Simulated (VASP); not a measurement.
# NiO2: band edges, masses and strain, part 2 of 3

Aim: the gap of NiO2, the masses at its band edges and their response to strain. The start is a computed cell from the Materials Project.

VASP 6.6.1, plane waves and PAW; the level of theory is named at each step.

Still holding for the runs below: This run has no spin polarisation, although Ni can carry a moment.

So far, least gap on mesh and path (eV): step 3 (bands on a dense mesh, LDA) 1.14; step 5 (bands with spin-orbit coupling, LDA, spin-orbit coupling) 1.14.

### 8. Bands on the mesh of the strain series

The unstrained gap is taken on the mesh of the strained cells, so that mesh errors cancel.

File INCAR:

```
SYSTEM = NiO2
PREC = Accurate
ENCUT = 520
EDIFF = 1E-06
NELM = 100
ISMEAR = 0
SIGMA = 0.02
LREAL = .FALSE.
ALGO = Normal
GGA = CA
NBANDS = 24
LASPH = .TRUE.
LORBIT = 11
LWAVE = .FALSE.
LCHARG = .FALSE.
KPAR = 4
ISIF = 2
```

File POSCAR:

```
NiO2
1.0
    1.4021288560      0.8095194720      6.9742950000
   -1.4021288560      0.8095194720      6.9742950000
    0.0000000000     -1.6190389440      6.9742950000
Ni O
1 2
Direct
    0.0000000000      0.0000000000      0.0000000000
    0.6235508795      0.6235508795      0.6235508795
    0.3764491205      0.3764491205      0.3764491205
```

File KPOINTS:

```
Automatic mesh
0
Gamma
12 12 12
0 0 0
```

File KPOINTS_OPT:

```
Line mode
16
Line-mode
Reciprocal
  0.00000000   0.00000000   0.00000000 GAMMA
  0.50000000   0.00000000   0.00000000 L

  0.50000000   0.00000000   0.00000000 L
  0.50000000   0.17564845  -0.17564845 B1

  0.82435155   0.50000000   0.17564845 B
  0.50000000   0.50000000   0.50000000 Z

  0.50000000   0.50000000   0.50000000 Z
  0.00000000   0.00000000   0.00000000 GAMMA

  0.00000000   0.00000000   0.00000000 GAMMA
  0.33782423   0.00000000  -0.33782423 X

  0.66217577   0.33782423   0.00000000 Q
  0.50000000   0.50000000   0.00000000 F

  0.50000000   0.50000000   0.00000000 F
  0.66217577   0.66217577   0.17564845 P1

  0.66217577   0.66217577   0.17564845 P1
  0.50000000   0.50000000   0.50000000 Z

  0.50000000   0.00000000   0.00000000 L
  0.82435155   0.33782423   0.33782423 P
```

The projector-augmented-wave data sets are Ni and O (LDA family, release 64).

Command:

```console
> mpirun -np 4 vasp_std
```

Run time: 3.2 min. Hardware: 4 MPI ranks of AMD EPYC 9R45, shared host; peak memory 2 GiB.

Numbers from this step:

```
electronic steps                  : 16
bands                             : 24
free energy (TOTEN)               : -20.07 eV
Fermi energy                      : -1.098 eV
pressure                          : -2.736 GPa
least direct gap on mesh and path : 1.435 eV
least direct gap at k             : 0.5757, 0.5757, 0.3486
```

The electronic bands at the labelled points (eV, zero at the valence-band top; v1 is the highest filled band, c1 the lowest empty one):

```csv
point,v4,v3,v2,v1,c1,c2,c3
Γ,-1.36,-1.10,-1.10,-0.06,2.36,2.36,6.93
0.53 of the way,-1.46,-0.87,-0.66,-0.36,1.15,2.12,8.87
L,-1.77,-1.70,-1.63,-0.99,1.61,2.25,12.08
0.47 of the way,-2.26,-1.69,-1.17,-0.64,1.58,1.83,12.90
B1,-2.75,-1.80,-0.75,-0.67,1.53,1.53,13.76
jump to B,-2.75,-1.80,-0.75,-0.67,1.53,1.53,13.76
0.47 of the way,-1.44,-1.17,-0.53,-0.29,1.32,1.74,9.49
Z,-1.41,-1.10,-1.10,-0.04,2.36,2.36,7.64
0.47 of the way,-1.39,-1.10,-1.10,-0.05,2.36,2.36,7.22
Γ,-1.36,-1.10,-1.10,-0.06,2.36,2.36,6.93
0.47 of the way,-1.42,-1.03,-0.41,-0.32,1.31,1.79,9.00
X,-2.76,-1.81,-0.73,-0.69,1.53,1.53,13.86
jump to Q,-2.76,-1.81,-0.73,-0.69,1.53,1.53,13.86
0.53 of the way,-2.22,-1.68,-1.21,-0.67,1.58,1.88,12.69
F,-1.77,-1.70,-1.63,-0.99,1.60,2.25,12.21
0.47 of the way,-1.77,-1.71,-1.62,-0.99,1.60,2.25,12.14
P1,-1.76,-1.73,-1.60,-0.98,1.60,2.25,11.98
0.53 of the way,-1.42,-0.79,-0.62,-0.22,1.22,2.12,8.71
Z,-1.41,-1.10,-1.10,-0.04,2.36,2.36,7.64
jump to L,-1.77,-1.70,-1.63,-0.99,1.61,2.25,12.08
0.53 of the way,-1.76,-1.71,-1.62,-0.99,1.61,2.25,12.00
P,-1.76,-1.73,-1.60,-0.98,1.60,2.25,11.98
```

Of the projections kept (Ni, O), the largest for each band there; the rest of the weight can lie on other orbitals:

```csv
point,v4,v3,v2,v1,c1,c2,c3
Γ,O 1.00,O 0.92,O 0.92,Ni 0.75,Ni 0.52,Ni 0.52,O 0.65
L,Ni 1.00,O 0.93,Ni 0.97,Ni 0.84,Ni 0.52,Ni 0.50,Ni 0.64
B1,O 0.81,Ni 0.99,Ni 0.74,Ni 0.74,Ni 0.55,Ni 0.54,O 0.69
B,O 0.81,Ni 0.99,Ni 0.74,Ni 0.74,Ni 0.55,Ni 0.54,O 0.69
Z,O 1.00,O 0.92,O 0.92,Ni 0.74,Ni 0.52,Ni 0.52,O 0.94
Γ,O 1.00,O 0.92,O 0.92,Ni 0.75,Ni 0.52,Ni 0.52,O 0.65
```

The path shows an indirect gap of 1.14 eV (valence top between B and Z, conduction bottom between P1 and Z). The least direct gap is 1.44 eV.

### 9. Strained cell, atoms relaxed, strain hydrostatic -0.5 %

Strain can move atoms inside the cell where symmetry leaves them free, so a relaxation comes before the gap is read.

Edit INCAR of step 8 so:

```diff
@@ -10,3 +10,3 @@
 GGA = CA
-NBANDS = 24
+NBANDS = 17
 LASPH = .TRUE.
@@ -16,2 +16,5 @@
 KPAR = 4
+IBRION = 2
+NSW = 30
 ISIF = 2
+EDIFFG = -0.003
```

File POSCAR:

```
NiO2
1.0
    1.3951182117      0.8054718746      6.9394235250
   -1.3951182117      0.8054718746      6.9394235250
    0.0000000000     -1.6109437493      6.9394235250
Ni O
1 2
Direct
    0.0000000000      0.0000000000      0.0000000000
    0.6235508795      0.6235508795      0.6235508795
    0.3764491205      0.3764491205      0.3764491205
```

KPOINTS is that of step 8.

Command:

```console
> mpirun -np 4 vasp_std
```

The job ended after 2.7 min (4 MPI ranks; peak memory 1.5 GiB; 11 min of CPU time).

Step by step:

```csv
step,energy less that of the first step (eV),largest force (eV/Å)
1,0.0000,0.2236
2,-0.0025,0.0101
3,-0.0025,0.0022
```

The atoms that moved most (Å):

| atom | dx | dy | dz | length |
| --- | --- | --- | --- | --- |
| O2 | 0.000 | 0.000 | -0.011 | 0.011 |
| O3 | 0.000 | 0.000 | 0.011 | 0.011 |

The relaxed structure:

```xyz
3
Lattice="1.3951 0.8055 6.9394 -1.3951 0.8055 6.9394 0.0000 -1.6109 6.9394" Properties=species:S:1:pos:R:3 pbc="T T T"
Ni    0.0000    0.0000    0.0000
O     0.0000    0.0000   12.9700
O     0.0000    0.0000    7.8483
```

Numbers from this step:

```
electronic steps               : 25
bands                          : 17
free energy (TOTEN)            : -20.08 eV
Fermi energy                   : -1.065 eV
pressure                       : -1.862 GPa
valence top at k               : 0.5, 0.5, 0.4167
conduction bottom at k         : 0.4167, 0.4167, 0.1667
least direct gap at k          : 0.4167, 0.4167, 0.1667
gap on the k-mesh              : 1.182 eV
least direct gap on the k-mesh : 1.462 eV
```

The relaxation ends 0.8 meV an atom lower, with a largest force of 0.0022 eV/Å.

### 10. Bands of the strained cell, strain hydrostatic -0.5 %

The gap is read at the strained, relaxed geometry.

Edit INCAR of step 9 so:

```diff
@@ -10,3 +10,3 @@
 GGA = CA
-NBANDS = 17
+NBANDS = 24
 LASPH = .TRUE.
@@ -16,5 +16,2 @@
 KPAR = 4
-IBRION = 2
-NSW = 30
 ISIF = 2
-EDIFFG = -0.003
```

File POSCAR:

```
NiO2
1.0
    1.3951182117      0.8054718746      6.9394235250
   -1.3951182117      0.8054718746      6.9394235250
    0.0000000000     -1.6109437493      6.9394235250
Ni O
1 2
Direct
    0.0000000000      0.0000000000      0.0000000000
    0.6230080725      0.6230080725      0.6230080725
    0.3769919275      0.3769919275      0.3769919275
```

KPOINTS is that of step 9.

KPOINTS_OPT is that of step 8.

Command:

```console
> mpirun -np 4 vasp_std
```

Run time: 3.1 min. Hardware: 4 MPI ranks; peak memory 2 GiB.

This step gave:

```yaml
electronic_steps: 16
bands: 24
fermi_energy: -0.953 eV
pressure: -1.912 GPa
least_gap_on_mesh_and_path: 1.171 eV
least_direct_gap_on_mesh_and_path: 1.449 eV
valence_top_at_k: 0.5649, 0.5, 0.4351
conduction_bottom_at_k: 0.5865, 0.5865, 0.3270
least_direct_gap_at_k: 0.5757, 0.5757, 0.3486
```

The electronic bands at the labelled points (eV, zero at the valence-band top; v1 is the highest filled band, c1 the lowest empty one):

| point | v4 | v3 | v2 | v1 | c1 | c2 | c3 |
| --- | --- | --- | --- | --- | --- | --- | --- |
| Γ | -1.37 | -1.08 | -1.08 | -0.07 | 2.39 | 2.39 | 6.97 |
| 0.47 of the way | -1.42 | -0.77 | -0.62 | -0.24 | 1.23 | 2.15 | 8.52 |
| L | -1.76 | -1.73 | -1.63 | -0.98 | 1.66 | 2.28 | 12.13 |
| 0.47 of the way | -2.28 | -1.69 | -1.16 | -0.63 | 1.63 | 1.85 | 12.97 |
| B1 | -2.78 | -1.80 | -0.74 | -0.66 | 1.56 | 1.57 | 13.86 |
| jump to B | -2.78 | -1.80 | -0.74 | -0.66 | 1.56 | 1.57 | 13.86 |
| 0.47 of the way | -1.43 | -1.18 | -0.52 | -0.29 | 1.36 | 1.75 | 9.55 |
| Z | -1.42 | -1.08 | -1.08 | -0.05 | 2.39 | 2.39 | 7.69 |
| 0.53 of the way | -1.39 | -1.08 | -1.08 | -0.06 | 2.39 | 2.39 | 7.20 |
| Γ | -1.37 | -1.08 | -1.08 | -0.07 | 2.39 | 2.39 | 6.97 |
| 0.47 of the way | -1.41 | -1.03 | -0.40 | -0.32 | 1.35 | 1.81 | 9.06 |
| X | -2.79 | -1.81 | -0.72 | -0.68 | 1.56 | 1.56 | 13.97 |
| jump to Q | -2.79 | -1.81 | -0.72 | -0.68 | 1.56 | 1.56 | 13.97 |
| 0.53 of the way | -2.24 | -1.67 | -1.20 | -0.66 | 1.63 | 1.90 | 12.78 |
| F | -1.76 | -1.73 | -1.63 | -0.98 | 1.65 | 2.28 | 12.27 |
| 0.47 of the way | -1.75 | -1.73 | -1.62 | -0.98 | 1.65 | 2.28 | 12.21 |
| P1 | -1.75 | -1.75 | -1.60 | -0.98 | 1.65 | 2.28 | 12.05 |
| 0.47 of the way | -1.44 | -0.83 | -0.67 | -0.32 | 1.17 | 2.14 | 9.07 |
| Z | -1.42 | -1.08 | -1.08 | -0.05 | 2.39 | 2.39 | 7.69 |
| jump to L | -1.76 | -1.73 | -1.63 | -0.98 | 1.66 | 2.28 | 12.13 |
| 0.47 of the way | -1.75 | -1.74 | -1.62 | -0.98 | 1.66 | 2.28 | 12.07 |
| P | -1.75 | -1.75 | -1.60 | -0.98 | 1.65 | 2.28 | 12.05 |

Of the projections kept (Ni, O), the largest for each band there; the rest of the weight can lie on other orbitals:

```
point       v4       v3       v2       v1       c1       c2       c3
    Γ   O 1.00   O 0.93   O 0.93  Ni 0.75  Ni 0.51  Ni 0.51   O 0.65
    L  Ni 1.00   O 0.93  Ni 0.97  Ni 0.84  Ni 0.52  Ni 0.50  Ni 0.64
   B1   O 0.80  Ni 0.99  Ni 0.74  Ni 0.74  Ni 0.55  Ni 0.54   O 0.70
    B   O 0.80  Ni 0.99  Ni 0.74  Ni 0.74  Ni 0.55  Ni 0.54   O 0.70
    Z   O 1.00   O 0.93   O 0.93  Ni 0.74  Ni 0.51  Ni 0.51   O 0.94
    Γ   O 1.00   O 0.93   O 0.93  Ni 0.75  Ni 0.51  Ni 0.51   O 0.65
```

The path shows an indirect gap of 1.17 eV (valence top between B and Z, conduction bottom between P1 and Z). The least direct gap is 1.45 eV.

### 11. Strained cell, atoms relaxed, strain hydrostatic 0.5 %

Edit INCAR of step 10 so:

```diff
@@ -10,3 +10,3 @@
 GGA = CA
-NBANDS = 24
+NBANDS = 17
 LASPH = .TRUE.
@@ -16,2 +16,5 @@
 KPAR = 4
+IBRION = 2
+NSW = 30
 ISIF = 2
+EDIFFG = -0.003
```

File POSCAR:

```
NiO2
1.0
    1.4091395003      0.8135670694      7.0091664750
   -1.4091395003      0.8135670694      7.0091664750
    0.0000000000     -1.6271341387      7.0091664750
Ni O
1 2
Direct
    0.0000000000      0.0000000000      0.0000000000
    0.6235508795      0.6235508795      0.6235508795
    0.3764491205      0.3764491205      0.3764491205
```

KPOINTS is that of step 10.

Command:

```console
> mpirun -np 4 vasp_std
```

The job ended after 3.2 min (4 MPI ranks; peak memory 1.5 GiB).

Step by step:

```csv
step,energy less that of the first step (eV),largest force (eV/Å)
1,0.0000,0.2109
2,-0.0023,0.0190
3,-0.0024,0.0031
4,-0.0024,0.0026
```

The atoms that moved most (Å):

| atom | dx | dy | dz | length |
| --- | --- | --- | --- | --- |
| O3 | 0.000 | 0.000 | -0.011 | 0.011 |
| O2 | 0.000 | 0.000 | 0.011 | 0.011 |

Final coordinates:

```xyz
3
Lattice="1.4091 0.8136 7.0092 -1.4091 0.8136 7.0092 0.0000 -1.6271 7.0092" Properties=species:S:1:pos:R:3 pbc="T T T"
Ni    0.0000    0.0000    0.0000
O     0.0000    0.0000   13.1231
O     0.0000    0.0000    7.9044
```

The relaxation ends 0.8 meV an atom lower, with a largest force of 0.0026 eV/Å.

### 12. Bands of the strained cell, strain hydrostatic 0.5 %

Edit INCAR of step 11 so:

```diff
@@ -10,3 +10,3 @@
 GGA = CA
-NBANDS = 17
+NBANDS = 24
 LASPH = .TRUE.
@@ -16,5 +16,2 @@
 KPAR = 4
-IBRION = 2
-NSW = 30
 ISIF = 2
-EDIFFG = -0.003
```

File POSCAR:

```
NiO2
1.0
    1.4091395003      0.8135670694      7.0091664750
   -1.4091395003      0.8135670694      7.0091664750
    0.0000000000     -1.6271341387      7.0091664750
Ni O
1 2
Direct
    0.0000000000      0.0000000000      0.0000000000
    0.6240925735      0.6240925735      0.6240925735
    0.3759074265      0.3759074265      0.3759074265
```

KPOINTS is that of step 11.

KPOINTS_OPT is that of step 10.

Command:

```console
> mpirun -np 4 vasp_std
```

The job ended after 3.2 min (4 MPI ranks; peak memory 2 GiB; 13 min of CPU time).

Electronic bands along the path, in eV, zero at the valence-band top; v1 is the highest filled band, c1 the lowest empty one:

```
          point     v4     v3     v2     v1    c1    c2     c3
              Γ  -1.35  -1.13  -1.13  -0.05  2.32  2.32   6.88
0.47 of the way  -1.43  -0.83  -0.57  -0.26  1.18  2.10   8.42
              L  -1.78  -1.67  -1.63  -0.99  1.56  2.23  12.02
0.53 of the way  -2.31  -1.72  -1.10  -0.61  1.53  1.73  13.03
             B1  -2.72  -1.80  -0.77  -0.68  1.50  1.50  13.65
      jump to B  -2.72  -1.80  -0.77  -0.68  1.50  1.50  13.65
0.47 of the way  -1.45  -1.17  -0.54  -0.29  1.28  1.72   9.43
              Z  -1.40  -1.13  -1.13  -0.04  2.32  2.32   7.60
0.47 of the way  -1.38  -1.13  -1.13  -0.04  2.32  2.32   7.17
              Γ  -1.35  -1.13  -1.13  -0.05  2.32  2.32   6.88
0.53 of the way  -1.46  -1.24  -0.61  -0.27  1.31  1.68   9.49
              X  -2.73  -1.81  -0.74  -0.70  1.50  1.50  13.74
      jump to Q  -2.73  -1.81  -0.74  -0.70  1.50  1.50  13.74
0.47 of the way  -2.27  -1.70  -1.14  -0.63  1.53  1.78  12.73
              F  -1.78  -1.67  -1.63  -0.99  1.55  2.23  12.14
0.47 of the way  -1.78  -1.68  -1.62  -0.99  1.55  2.23  12.07
             P1  -1.77  -1.71  -1.59  -0.99  1.55  2.23  11.92
0.53 of the way  -1.43  -0.82  -0.60  -0.23  1.19  2.10   8.66
              Z  -1.40  -1.13  -1.13  -0.04  2.32  2.32   7.60
      jump to L  -1.78  -1.67  -1.63  -0.99  1.56  2.23  12.02
0.53 of the way  -1.78  -1.69  -1.61  -0.99  1.56  2.23  11.94
              P  -1.77  -1.71  -1.59  -0.99  1.55  2.23  11.92
```

Of the projections kept (Ni, O), the largest for each band there; the rest of the weight can lie on other orbitals:

```csv
point,v4,v3,v2,v1,c1,c2,c3
Γ,O 1.00,O 0.92,O 0.92,Ni 0.75,Ni 0.52,Ni 0.52,O 0.64
L,Ni 1.00,O 0.93,Ni 0.98,Ni 0.84,Ni 0.52,Ni 0.50,Ni 0.64
B1,O 0.81,Ni 1.00,Ni 0.74,Ni 0.74,Ni 0.54,Ni 0.54,O 0.68
B,O 0.81,Ni 1.00,Ni 0.74,Ni 0.74,Ni 0.54,Ni 0.54,O 0.68
Z,O 1.00,O 0.92,O 0.92,Ni 0.74,Ni 0.52,Ni 0.52,O 0.94
Γ,O 1.00,O 0.92,O 0.92,Ni 0.75,Ni 0.52,Ni 0.52,O 0.64
```

On this path the gap is indirect, 1.11 eV, with the valence top between P1 and Z and the conduction bottom between P1 and Z. The least direct gap is 1.42 eV.

### 13. Strained cell, atoms relaxed, strain along x -0.5 %

Edit INCAR of step 12 so:

```diff
@@ -10,3 +10,3 @@
 GGA = CA
-NBANDS = 24
+NBANDS = 17
 LASPH = .TRUE.
@@ -16,2 +16,5 @@
 KPAR = 4
+IBRION = 2
+NSW = 30
 ISIF = 2
+EDIFFG = -0.003
```

File POSCAR:

```
NiO2
1.0
    1.3951182117      0.8095194720      6.9742950000
   -1.3951182117      0.8095194720      6.9742950000
    0.0000000000     -1.6190389440      6.9742950000
Ni O
1 2
Direct
    0.0000000000      0.0000000000      0.0000000000
    0.6235508795      0.6235508795      0.6235508795
    0.3764491205      0.3764491205      0.3764491205
```

KPOINTS is that of step 12.

Command:

```console
> mpirun -np 4 vasp_std
```

It took 8.2 min on 4 MPI ranks; peak memory 2.3 GiB.

The run keeps the 4 symmetry operations of its start, so it cannot find a distortion of lower symmetry.

No atom moved by 0.005 Å in the relaxation.

### 14. Bands of the strained cell, strain along x -0.5 %

Edit INCAR of step 13 so:

```diff
@@ -10,3 +10,3 @@
 GGA = CA
-NBANDS = 17
+NBANDS = 24
 LASPH = .TRUE.
@@ -16,5 +16,2 @@
 KPAR = 4
-IBRION = 2
-NSW = 30
 ISIF = 2
-EDIFFG = -0.003
```

File POSCAR:

```
NiO2
1.0
    1.3951182117      0.8095194720      6.9742950000
   -1.3951182117      0.8095194720      6.9742950000
    0.0000000000     -1.6190389440      6.9742950000
Ni O
1 2
Direct
    0.0000000000      0.0000000000      0.0000000000
    0.6237100257      0.6237100257      0.6227210998
    0.3762899743      0.3762899743      0.3772789002
```

KPOINTS is that of step 13.

File KPOINTS_OPT:

```
Line mode
16
Line-mode
Reciprocal
  0.00000000   0.00000000   0.00000000 GAMMA
 -0.50000000  -0.50000000   0.00000000 Y

 -0.50000000  -0.50000000   0.00000000 Y
 -0.33782423  -0.33782423   0.17564845 F

 -0.33782423  -0.33782423   0.17564845 F
  0.00000000   0.00000000   0.50000000 L

  0.00000000   0.00000000   0.50000000 L
 -0.17639011   0.17639011   0.50000000 I

  0.17639011   0.82360989   0.50000000 I1
  0.50000000   0.50000000   0.50000000 Z

  0.50000000   0.50000000   0.50000000 Z
  0.33782423   0.33782423   0.82435155 F1

 -0.50000000  -0.50000000   0.00000000 Y
 -0.66305182  -0.33694818   0.00000000 X1

 -0.33694818   0.33694818   0.00000000 X
  0.00000000   0.00000000   0.00000000 GAMMA

  0.00000000   0.00000000   0.00000000 GAMMA
 -0.50000000   0.00000000   0.00000000 N

  0.00000000   0.50000000   0.50000000 M
  0.00000000   0.00000000   0.00000000 GAMMA
```

Command:

```console
> mpirun -np 4 vasp_std
```

Run time: 7 min. Hardware: 4 MPI ranks; peak memory 3.5 GiB; 27 min of CPU time.

Within 0.02 Å the cell has space group R-3m; at a tight tolerance a small distortion makes it C2/m.

### 15. Strained cell, atoms relaxed, strain along x 0.5 %

Edit INCAR of step 14 so:

```diff
@@ -10,3 +10,3 @@
 GGA = CA
-NBANDS = 24
+NBANDS = 17
 LASPH = .TRUE.
@@ -16,2 +16,5 @@
 KPAR = 4
+IBRION = 2
+NSW = 30
 ISIF = 2
+EDIFFG = -0.003
```

File POSCAR:

```
NiO2
1.0
    1.4091395003      0.8095194720      6.9742950000
   -1.4091395003      0.8095194720      6.9742950000
    0.0000000000     -1.6190389440      6.9742950000
Ni O
1 2
Direct
    0.0000000000      0.0000000000      0.0000000000
    0.6235508795      0.6235508795      0.6235508795
    0.3764491205      0.3764491205      0.3764491205
```

KPOINTS is that of step 14.

Command:

```console
> mpirun -np 4 vasp_std
```

Run time: 7.9 min. Hardware: 4 MPI ranks; peak memory 2.3 GiB.

Hardly anything moved in the relaxation; the energy changed by under 0.2 meV an atom.

### 16. Bands of the strained cell, strain along x 0.5 %

Edit INCAR of step 15 so:

```diff
@@ -10,3 +10,3 @@
 GGA = CA
-NBANDS = 17
+NBANDS = 24
 LASPH = .TRUE.
@@ -16,5 +16,2 @@
 KPAR = 4
-IBRION = 2
-NSW = 30
 ISIF = 2
-EDIFFG = -0.003
```

File POSCAR:

```
NiO2
1.0
    1.4091395003      0.8095194720      6.9742950000
   -1.4091395003      0.8095194720      6.9742950000
    0.0000000000     -1.6190389440      6.9742950000
Ni O
1 2
Direct
    0.0000000000      0.0000000000      0.0000000000
    0.6234022739      0.6234022739      0.6243386197
    0.3765977261      0.3765977261      0.3756613803
```

KPOINTS is that of step 15.

Edit KPOINTS_OPT of step 14 so:

```diff
@@ -14,5 +14,5 @@
   0.00000000   0.00000000   0.50000000 L
- -0.17639011   0.17639011   0.50000000 I
+ -0.17490308   0.17490308   0.50000000 I
 
-  0.17639011   0.82360989   0.50000000 I1
+  0.17490308   0.82509692   0.50000000 I1
   0.50000000   0.50000000   0.50000000 Z
@@ -23,5 +23,5 @@
  -0.50000000  -0.50000000   0.00000000 Y
- -0.66305182  -0.33694818   0.00000000 X1
+ -0.66129534  -0.33870466   0.00000000 X1
 
- -0.33694818   0.33694818   0.00000000 X
+ -0.33870466   0.33870466   0.00000000 X
   0.00000000   0.00000000   0.00000000 GAMMA
```

Command:

```console
> mpirun -np 4 vasp_std
```

Elapsed: 6.8 min, on 4 MPI ranks; peak memory 3.5 GiB.

The run ends at a pressure of -3.14 GPa, with forces up to 0.0031 eV/Å.

### 17. Strained cell, atoms relaxed

Edit INCAR of step 16 so:

```diff
@@ -10,3 +10,3 @@
 GGA = CA
-NBANDS = 24
+NBANDS = 17
 LASPH = .TRUE.
@@ -16,2 +16,5 @@
 KPAR = 4
+IBRION = 2
+NSW = 30
 ISIF = 2
+EDIFFG = -0.003
```

File POSCAR:

```
NiO2
1.0
    1.4021288560      0.8054718746      6.9742950000
   -1.4021288560      0.8054718746      6.9742950000
    0.0000000000     -1.6109437493      6.9742950000
Ni O
1 2
Direct
    0.0000000000      0.0000000000      0.0000000000
    0.6235508795      0.6235508795      0.6235508795
    0.3764491205      0.3764491205      0.3764491205
```

KPOINTS is that of step 16.

Command:

```console
> mpirun -np 4 vasp_std
```

Run time: 8 min. Hardware: 4 MPI ranks; peak memory 2.3 GiB; 31 min of CPU time.

[end of part 2 of 3]

[Lines on the potential files, build, host, timing and source positions are cut from VASP's logs without a mark.]

[Logs are printed without paths, hosts, clocks, repeated set-up lines and the standing remarks that a program may print on its own settings, such as how far it seeks lower states.]

[Hosts, paths, dates, database ids (printed as entryN), source tags and the programs' standing remarks are cut or masked in the printed files.]

[In band tables of VASP the shares of atoms and orbitals are scaled to a sum of 1 inside the atoms' spheres.]
